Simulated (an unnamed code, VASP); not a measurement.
# Cross-check of AlAs between VASP and the unnamed code, part 2 of 2

One calculation is typed for both programs; each brings its own data sets. How far apart do they land? The structure shown is the end of the unnamed-code relaxation below.

VASP 6.6.1 and the unnamed code.

So far. Step 6 (VASP: single point, LDA, pair 2): The run ends at a pressure of 0.57 GPa.

### 7. Side by side

What differs besides the data sets and the points named for the pairs above, as far as they apply: the data sets hold 18 valence electrons in the unnamed code (on its PAW soft_1 files) and 8 in VASP. Total energies have different zeros and are not compared.

Both answers:

```
              quantity  unnamed  VASP  difference
        pressure (GPa)    0.24   0.57       -0.33
gap on the k mesh (eV)   1.233  1.221      +0.012
```

A gap on the mesh is an upper bound, since the band edges may lie between its points.

### 8. The unnamed code: relaxation, LDA

This run makes the geometry at which the two programs are then compared. The cell compared in this pair holds 44.30 Å³, against 44.44 Å³ for the pair before.

The structure compared here is the end of the unnamed-code relaxation.

The input, input.yaml:

```yaml
crystal:
  lattice:
    - [0.0, 2.8240604043, 2.7581479784]
    - [2.8240604043, 0.0, 2.7581479784]
    - [2.8240604043, 2.8240604043, 0.0]
  atoms:
    - { symbol: Al, position: [0.0, 0.0, 0.0] }
    - { symbol: As, position: [0.75, 0.75, 0.75] }
  conventional_axes: [[-1, 1, 1], [1, -1, 1], [1, 1, -1]]
kpoints:
  mp_grid: { grid: [12, 12, 12] }
hamiltonian:
  xc: lda
  pseudopotentials: { kind: paw, paw: { folder: soft_1 }, xc_functional: pbe }
scf:
  occupations: { method: gaussian, width: 0.02 }
output:
  forces: true
  stress: true
  eigenvalues: true
relax:
  adjacent_minimum: "off"
  f_tol: 0.001
  max_steps: 60
  cell: { stress_tol: 0.01, fix: [c, angles] }
```

Command:

```console
dft run input.yaml --threads 4 --pin off --max-ram 10240MiB --backend cpu --events-out ev --progress --plain --runs-dir out
```

Numbers of over 12 decimals in the logs are rounded to 6 here.

What it wrote:

```text
[...]
Crystal: 2 atoms, lattice volume = 43.994 Å³
Basis set: ecut = 420 eV, 877 PW (Γ)
Bands: 13, of which v1, the nominal top of the filled ones, is band 9 counted from 1 (8 counted from 0)
Symmetry: 8 space group operations
[...]
k-points: 163 of 1728 (time reversal used)
[...]
k-point 162: bands = [... 5 lower, -3.8490, 0.7193, 3.7747, 3.7747, 7.3430, 8.1609, 16.4504, 16.4504]
--- Relaxed structure (3 steps of the walk, 3 accepted, 1 SCFs on fresh bases) ---
[...]
cell:  # Å, volume = 44.3021 Å³
    - [0, 2.833926, 2.7581479784]
    - [2.833926, 0, 2.7581479784]
    - [2.833926, 2.833926, 0]
  atoms:
    - { symbol: Al, position: [0, 0, 0] }
    - { symbol: As, position: [0.75, 0.75, 0.750000] }
[key lines of the parts left out:]
SCF converged after 5 iterations
Free energy (F): -5287.491859 eV
Fermi energy:    6.771198 eV
P = ⅓ Tr σ = 0.4718 GPa (4.718 kbar)
```

Wall time 8.2 s (4 threads of Arm Neoverse V2, shared host); peak memory 0.43 GiB.

### 9. VASP: single point, LDA, pair 3

The same cell, functional (in two slightly different forms), mesh and smearing now go to VASP, with its own data sets.

The input, INCAR:

```
SYSTEM = AlAs
PREC = Accurate
ENCUT = 500
EDIFF = 1E-06
NELM = 120
ISMEAR = 0
SIGMA = 0.02
LREAL = .FALSE.
ALGO = Normal
GGA = PW92
NBANDS = 10
LORBIT = 11
LWAVE = .FALSE.
LCHARG = .FALSE.
ISIF = 2
LASPH = .TRUE.
GGA_COMPAT = .FALSE.
EFERMI = MIDGAP
KPAR = 2
```

The input, POSCAR:

```
AlAs
1.0
    0.0000000000      2.8339259201      2.7581479784
    2.8339259201      0.0000000000      2.7581479784
    2.8339259201      2.8339259201      0.0000000000
Al As
1 1
Direct
    0.0000000000      0.0000000000      0.0000000000
    0.7500000000      0.7500000000      0.7500000000
```

The input, KPOINTS:

```
Automatic mesh
0
Gamma
12 12 12
0 0 0
```

The projector-augmented-wave data sets are Al and As (LDA family, release 64).

Command:

```console
mpirun -np 2 vasp_std
```

What it wrote:

```text
[... set-up lines as in an earlier step ...]
 entering main loop
       N       E                     dE             d eps       ncg     rms          rms(c)
DAV:   1     0.128359616538E+02    0.12836E+02   -0.30075E+03  3284   0.587E+02
DAV:   2    -0.991519019900E+01   -0.22751E+02   -0.21686E+02  4372   0.883E+01
DAV:   3    -0.108251942239E+02   -0.91000E+00   -0.90866E+00  4040   0.187E+01
DAV:   4    -0.108312949252E+02   -0.61007E-02   -0.61002E-02  3884   0.181E+00
[...]
DAV:  10    -0.105056909724E+02   -0.10695E-04   -0.35993E-05  3630   0.327E-02    0.112E-02
DAV:  11    -0.105056922335E+02   -0.12611E-05   -0.25329E-06  3786   0.950E-03    0.646E-03
DAV:  12    -0.105056918742E+02    0.35933E-06   -0.14912E-06  1838   0.509E-03
   1 F= -.10505692E+02 E0= -.10505692E+02  d E =0.000000E+00
```

Parts of OUTCAR (step 9):

```text
  Total        0.0934070      0.0934070      0.4797422      0.0000000      0.0000000      0.0000000
  in kB        3.3780463      3.3780463     17.3497788      0.0000000      0.0000000      0.0000000
  external PRESSURE =       8.0352905 kB  Pullay stress =       0.0000000 kB

 POSITION                                       TOTAL-FORCE (eV/Angst)
 -----------------------------------------------------------------------------------
      0.00000      0.00000      0.00000        -0.000000     -0.000000     -0.000000
      4.25089      4.25089      4.13722         0.000000      0.000000      0.000000
 -----------------------------------------------------------------------------------
    total drift:                               -0.000000     -0.000000      0.000000

  FREE ENERGIE OF THE ION-ELECTRON SYSTEM (eV)
  ---------------------------------------------------
  free  energy   TOTEN  =       -10.5056918742 eV

  energy  without entropy=      -10.5056918742  energy(sigma->0) =      -10.50569187

[... 1 part as in an earlier step ...]

[... 2 further parts left out ...]
[key lines of the parts left out:]
E-fermi :   4.6410
```

The run ends at a pressure of 0.80 GPa.

### 10. Differences

What differs besides the data sets and the points named for the pairs above, as far as they apply: the data sets hold 18 valence electrons in the unnamed code (on its PAW soft_1 files) and 8 in VASP. Total energies have different zeros and are not compared.

The two programs side by side:

```
              quantity  unnamed  VASP  difference
        pressure (GPa)    0.47   0.80       -0.33
gap on the k mesh (eV)   1.144  1.131      +0.013
```

A gap on the mesh is an upper bound, since the band edges may lie between its points.

### 11. Summary of results

```
difference in gap on the k mesh (single point, LDA, pair 1) : 0.014 eV
difference in gap on the k mesh (single point, LDA, pair 2) : 0.012 eV
difference in gap on the k mesh (single point, LDA, pair 3) : 0.013 eV
```

In words: The difference in gap on the k mesh is 0.014 eV (single point, LDA, pair 1), within the 0.08 eV picked in this series as the mark of a large difference. The data sets hold unlike numbers of valence electrons (18 in the unnamed code and 8 in VASP), so part of the differences may come from the potentials. 5 further pairs of this series are not shown here. How closely two codes agree says nothing of how well the functional describes the real material.

[Lines on the potential files, build, host, timing and source positions are cut from VASP's logs without a mark.]

[Logs are printed without paths, hosts, clocks, repeated set-up lines and the standing remarks that a program may print on its own settings, such as how far it seeks lower states.]

[Hosts, paths, dates, database ids (printed as entryN), source tags and the programs' standing remarks are cut or masked in the printed files.]

[VASP runs that did not converge can be left out without a line of their own.]
